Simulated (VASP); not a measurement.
# HfOs (Pm-3m) in VASP: single point with PBEsol

Aim: the single point of HfOs with PBEsol.

All numbers are computed with VASP 6.6.1; they aren't measurements. Logs are shortened: lines on timing, memory, paths and dates and some standing lists are left out, and cuts for length are marked.

### Step 1. The structure

It takes space group Pm-3m (No. 221, cubic). The conventional cell has a = 3.239 Å, b = 3.239 Å, c = 3.239 Å, α = 90.00°, β = 90.00°, γ = 90.00°. Around Hf (site symmetry m-3m) lie 8 Os at 2.81 Å. Os (site symmetry m-3m) is surrounded by 8 Hf at 2.81 Å.

### Step 2. Single point, PBEsol

The input, INCAR:

```
SYSTEM = HfOs
ALGO = Normal
EDIFF = 1E-7
ENCUT = 520
GGA = PS
ISIF = 2
ISMEAR = 0
LASPH = .TRUE.
LCHARG = .FALSE.
LREAL = .FALSE.
LWAVE = .FALSE.
NBANDS = 16
NELM = 100
PREC = Accurate
SIGMA = 0.1
```

The input, KPOINTS:

```
k-points
0
G
  6 6 6
  0 0 0
```

The input, POSCAR:

```
HfOs
1.0
    3.2390000000      0.0000000000      0.0000000000
    0.0000000000      3.2390000000      0.0000000000
    0.0000000000      0.0000000000      3.2390000000
Hf Os
1 1
Direct
    0.0000000000      0.0000000000      0.0000000000
    0.5000000000      0.5000000000      0.5000000000
```

Potentials or basis: VASP PAW PBE potentials, release 64 (Hf_pv, Os).

On the command line:

```
cat potpaw_PBE.64/Hf_pv/POTCAR potpaw_PBE.64/Os/POTCAR > POTCAR
mpirun -np 1 vasp_std > vasp.out
```

OUTCAR:

```text
SYSTEM = HfOs
   EDIFF = 1E-7
   ENCUT = 520
   GGA = PS
   ISIF = 2
   ISMEAR = 0
   LASPH = .TRUE.
   LREAL = .FALSE.
   NELM = 100
   PREC = Accurate

 ion  position               nearest neighbor table
   1  0.000  0.000  0.000-   2 2.81   2 2.81   2 2.81   2 2.81   2 2.81   2 2.81   2 2.81   2 2.81

   2  0.500  0.500  0.500-   1 2.81   1 2.81   1 2.81   1 2.81   1 2.81   1 2.81   1 2.81   1 2.81

  LATTYP: Found a simple cubic cell.
 ALAT       =     3.2390000000

  Lattice vectors:

 A1 = (   3.2390000000,   0.0000000000,   0.0000000000)
 A2 = (   0.0000000000,   3.2390000000,   0.0000000000)
 A3 = (   0.0000000000,   0.0000000000,   3.2390000000)

Analysis of symmetry for initial positions (statically):
=====================================================================
 Subroutine PRICEL returns:
 Original cell was already a primitive cell.

 Routine SETGRP: Setting up the symmetry group for a
 simple cubic supercell.

 Subroutine GETGRP returns: Found 48 space group operations
 (whereof 48 operations were pure point group operations)
 out of a pool of 48 trial point group operations.

The static configuration has the point symmetry O_h .

Analysis of symmetry for dynamics (positions and initial velocities):
=====================================================================
 Subroutine PRICEL returns:
 Original cell was already a primitive cell.

 Routine SETGRP: Setting up the symmetry group for a
 simple cubic supercell.

 Subroutine GETGRP returns: Found 48 space group operations
 (whereof 48 operations were pure point group operations)
 out of a pool of 48 trial point group operations.

The dynamic configuration has the point symmetry O_h .

 Subroutine INISYM returns: Found 48 space group operations
 (whereof 48 operations are pure point group operations),
 and found     1 'primitive' translations

----------------------------------------------------------------------------------------

                                     Primitive cell

  volume of cell :      33.9807

  direct lattice vectors                    reciprocal lattice vectors
     3.239000000  0.000000000  0.000000000     0.308737265  0.000000000  0.000000000
     0.000000000  3.239000000  0.000000000     0.000000000  0.308737265  0.000000000
     0.000000000  0.000000000  3.239000000     0.000000000  0.000000000  0.308737265

  length of vectors
     3.239000000  3.239000000  3.239000000     0.308737265  0.308737265  0.308737265

  position of ions in fractional coordinates (direct lattice)
     0.000000000  0.000000000  0.000000000
     0.500000000  0.500000000  0.500000000

  ion indices of the primitive-cell ions
   primitive index   ion index
                 1           1
                 2           2

----------------------------------------------------------------------------------------

 KPOINTS: k-points

Automatic generation of k-mesh.
 Grid dimensions read from file:
 generate k-points for:    6    6    6

 Generating k-lattice:

  Cartesian coordinates                     Fractional coordinates (reciprocal lattice)
     0.051456211  0.000000000  0.000000000     0.166666667  0.000000000  0.000000000
     0.000000000  0.051456211  0.000000000     0.000000000  0.166666667  0.000000000
     0.000000000  0.000000000  0.051456211     0.000000000  0.000000000  0.166666667

  Length of vectors
     0.051456211  0.051456211  0.051456211

  Shift w.r.t. Gamma in fractional coordinates (k-lattice)
     0.000000000  0.000000000  0.000000000

 Subroutine IBZKPT returns following result:
 ===========================================

 Found     20 irreducible k-points:

 Following reciprocal coordinates:
            Coordinates               Weight
  0.000000  0.000000  0.000000      1.000000
  0.166667  0.000000  0.000000      6.000000
  0.333333  0.000000  0.000000      6.000000
  0.500000  0.000000  0.000000      3.000000
  0.166667  0.166667  0.000000     12.000000
  0.333333  0.166667  0.000000     24.000000
[... 12 lines left out ...]
  0.500000  0.500000  0.333333      6.000000
  0.500000  0.500000  0.500000      1.000000
   k-points           NKPTS =     20   k-points in BZ     NKDIM =     20   number of bands    NBANDS=     16
   number of dos      NEDOS =    301   number of ions     NIONS =      2
   total plane-waves  NPLWV =  13824
   dimension x,y,z NGX =    24 NGY =   24 NGZ =   24
   dimension x,y,z NGXF=    48 NGYF=   48 NGZF=   48
   ions per type =               1   1
   NGX,Y,Z   is equivalent  to a cutoff of  12.32, 12.32, 12.32 a.u.
   NGXF,Y,Z  is equivalent  to a cutoff of  24.64, 24.64, 24.64 a.u.
 SYSTEM =  HfOs
   PREC   = accura    normal or accurate (medium, high low for compatibility)
   ISTART =      0    job   : 0-new  1-cont  2-samecut
   ICHARG =      2    charge: 1-file 2-atom 10-const
   ISPIN  =      1    spin polarized calculation?
   LNONCOLLINEAR =      F non collinear calculations
   LSORBIT =      F    spin-orbit coupling
   LASPH  =      T    aspherical Exc in radial PAW
   ENCUT  =  520.0 eV  38.22 Ry    6.18 a.u.   6.02  6.02  6.02*2*pi/ulx,y,z
   NELM   =    100;   NELMIN=  2; NELMDL= -5     # of ELM steps
   EDIFF  = 0.1E-06   stopping-criterion for ELM
   LREAL  =      F    real-space projection
   EDIFFG = 0.1E-05   stopping-criterion for IOM
   NSW    =      0    number of steps for IOM
   IBRION =     -1    ionic relax: 0-MD 1-quasi-New 2-CG
   NFREE  =      0    steps in history (QN), initial steepest desc. (CG)
   ISIF   =      2    stress and relaxation
   ISYM   =      2    0-nonsym 1-usesym 2-fastsym
   POTIM  = 0.5000    time-step for ionic-motion
   TEBEG  =    0.0;   TEEND  =   0.0 temperature during run
   PSTRESS=    0.0 pullay stress
   NELECT =      18.0000    total number of electrons
   NUPDOWN=      -1.0000    fix difference up-down
   EMIN   =  10.00;   EMAX   =-10.00  energy-range for DOS
   EFERMI =   0.00;   METHOD = LEGACY
   ISMEAR =     0;   SIGMA  =   0.10  broadening in eV -4-tet -1-fermi 0-gaus
   EFERMI_NEDOS =   21; number of points for ismear=-14 and -15
   IALGO  =     38    algorithm
   IMIX   =      4    mixing-type and parameters
     AMIX     =   0.40;   BMIX     =  1.00
     AMIX_MAG =   1.60;   BMIX_MAG =  1.00
  volume/ion in A,a.u.               =      16.99       114.66
  Fermi-wavevector in a.u.,A,eV,Ry     =   1.324610  2.503150 23.872671  1.754592
  Thomas-Fermi vector in A             =   2.454132
   LORBIT       =      0    0 simple, 1 ext, 2 COOP (PROOUT), +10 PAW based schemes
   GGA     = PS    functional components
   LHFCALC =     F    Hartree Fock is set to
   AEXX    =    0.0000 exact exchange contribution
   IVDW    =     0    specifies the selected vdW correction
   LEPSILON=     F    determine dielectric tensor
   LRPA    =     F    only Hartree local field effects (RPA)
 non-spin polarized calculation
 Gauss-broadening in eV      SIGMA  =   0.10
  energy-cutoff  :      520.00
  volume of cell :       33.98
 maximum number of plane-waves:       931
   NGX = 13   NGY = 13   NGZ = 13

 number of electron      18.0000003 magnetization

 Free energy of the ion-electron system (eV)
  ---------------------------------------------------
  ext. energy  EPLUGINS =         0.00000000
  ---------------------------------------------------
  free energy    TOTEN  =       -24.08378803 eV

  energy without entropy =      -24.08122340  energy(sigma->0) =      -24.08250572

 E-fermi :   7.0547     XC(G=0): -12.8760

 val. band max:        7.0275589772   @ k =   0.3333   0.0000   0.0000
 cond. band min:       7.3636044719   @ k =   0.5000   0.1667   0.0000
 fundamental gap:      0.3360454947
 Fermi energy:         7.0546715946

 k-point     1 :       0.0000    0.0000    0.0000
  band No.  band energies     occupation
      1     -23.3242      2.00000
      2     -23.3242      2.00000
      3     -23.3242      2.00000
      4      -2.0969      2.00000
      5       1.5940      2.00000
      6       1.5940      2.00000
[... 8 lines left out ...]
     15      15.0094      0.00000
     16      15.0094      0.00000

 k-point     2 :       0.1667    0.0000    0.0000
  band No.  band energies     occupation
      1     -23.4291      2.00000
      2     -23.3202      2.00000
      3     -23.3202      2.00000
      4      -1.4701      2.00000
      5       1.8840      2.00000
      6       2.0364      2.00000
[... 8 lines left out ...]
     15      13.2938      0.00000
     16      17.7371      0.00000

 k-point     3 :       0.3333    0.0000    0.0000
  band No.  band energies     occupation
      1     -23.6328      2.00000
      2     -23.3124      2.00000
      3     -23.3124      2.00000
      4       0.1841      2.00000
      5       2.6658      2.00000
      6       2.7894      2.00000
[... 8 lines left out ...]
     15      12.4114      0.00000
     16      19.9850      0.00000

 k-point     4 :       0.5000    0.0000    0.0000
  band No.  band energies     occupation
      1     -23.7316      2.00000
      2     -23.3084      2.00000
      3     -23.3084      2.00000
      4       1.8648      2.00000
      5       2.4368      2.00000
      6       3.3105      2.00000
[... 8 lines left out ...]
     15      13.1018      0.00000
     16      19.9817      0.00000
[... 248 lines left out ...]
 k-point    18 :       0.5000    0.3333    0.3333
  band No.  band energies     occupation
      1     -23.6485      2.00000
      2     -23.5586      2.00000
      3     -23.5471      2.00000
      4       2.8130      2.00000
      5       3.0129      2.00000
      6       3.7423      2.00000
[... 8 lines left out ...]
     15      15.5080      0.00000
     16      15.6344      0.00000

 k-point    19 :       0.5000    0.5000    0.3333
  band No.  band energies     occupation
      1     -23.6418      2.00000
      2     -23.6418      2.00000
      3     -23.5489      2.00000
      4       3.0781      2.00000
      5       3.4071      2.00000
      6       3.5718      2.00000
[... 8 lines left out ...]
     15      15.8932      0.00000
     16      16.4549      0.00000

 k-point    20 :       0.5000    0.5000    0.5000
  band No.  band energies     occupation
      1     -23.6400      2.00000
      2     -23.6400      2.00000
      3     -23.6400      2.00000
      4       3.7270      2.00000
      5       3.7270      2.00000
      6       3.7270      2.00000
[... 8 lines left out ...]
     15      15.5568      0.00000
     16      17.7614      0.00000

------------------------ aborting loop because EDIFF is reached ----------------------------------------

  FORCE on cell =-STRESS in cart. coord.  units (eV):
  Direction    XX          YY          ZZ          XY          YZ          ZX
  --------------------------------------------------------------------------------------
  -------------------------------------------------------------------------------------
  Total       -0.7829272     -0.7829272     -0.7829272      0.0000000      0.0000000     -0.0000000
  in kB      -36.9146826    -36.9146826    -36.9146826      0.0000000      0.0000000     -0.0000000
  external PRESSURE =     -36.9146826 kB  Pullay stress =       0.0000000 kB

 VOLUME and BASIS-vectors are now :
 -----------------------------------------------------------------------------
  energy-cutoff  :      520.00
  volume of cell :       33.98
      direct lattice vectors                 reciprocal lattice vectors
     3.239000000  0.000000000  0.000000000     0.308737265  0.000000000  0.000000000
     0.000000000  3.239000000  0.000000000     0.000000000  0.308737265  0.000000000
     0.000000000  0.000000000  3.239000000     0.000000000  0.000000000  0.308737265

 POSITION                                       TOTAL-FORCE (eV/Angst)
 -----------------------------------------------------------------------------------
      0.00000      0.00000      0.00000         0.000000      0.000000      0.000000
      1.61950      1.61950      1.61950         0.000000      0.000000      0.000000
 -----------------------------------------------------------------------------------
    total drift:                                0.000000      0.000000     -0.000000

  FREE ENERGIE OF THE ION-ELECTRON SYSTEM (eV)
  ---------------------------------------------------
  free  energy   TOTEN  =       -24.0837880308 eV

  energy  without entropy=      -24.0812234033  energy(sigma->0) =      -24.08250572
```

It took 5.3 s on 1 thread of Intel Xeon 6975P-C (Granite Rapids), shared host; peak memory 0.14 GiB.

What came out:

* Free energy: -24.0838 eV
* Pressure: -3.7 GPa
* Band gap on the k mesh: none (metal or under the smearing width)

Levels at points of the mesh, in eV from the Fermi level:
| k point | band 5 | band 6 | band 7 | band 8 | band 9 | band 10 | band 11 | band 12 | band 13 | band 14 |
| --- | --- | --- | --- | --- | --- | --- | --- | --- | --- | --- |
| (0.00, 0.00, 0.00) | -5.46 | -5.46 | -1.72 | -1.72 | -1.72 | 2.38 | 2.38 | 5.97 | 5.97 | 5.97 |
| (0.50, 0.00, 0.00) | -4.62 | -3.74 | -1.92 | -1.92 | -1.04 | -0.83 | 0.88 | 1.26 | 1.26 | 4.05 |
| (0.50, 0.50, 0.00) | -5.72 | -3.49 | -3.49 | 0.34 | 0.52 | 0.74 | 0.74 | 3.17 | 6.02 | 6.28 |
| (0.50, 0.50, 0.50) | -3.33 | -3.33 | -2.16 | -2.16 | -2.16 | 0.44 | 0.44 | 4.05 | 6.24 | 6.24 |

Caveat: the PAW data sets were made with another functional, which shifts forces and pressure a little. Spin-orbit coupling is left out, which matters for the levels of Hf, Os.
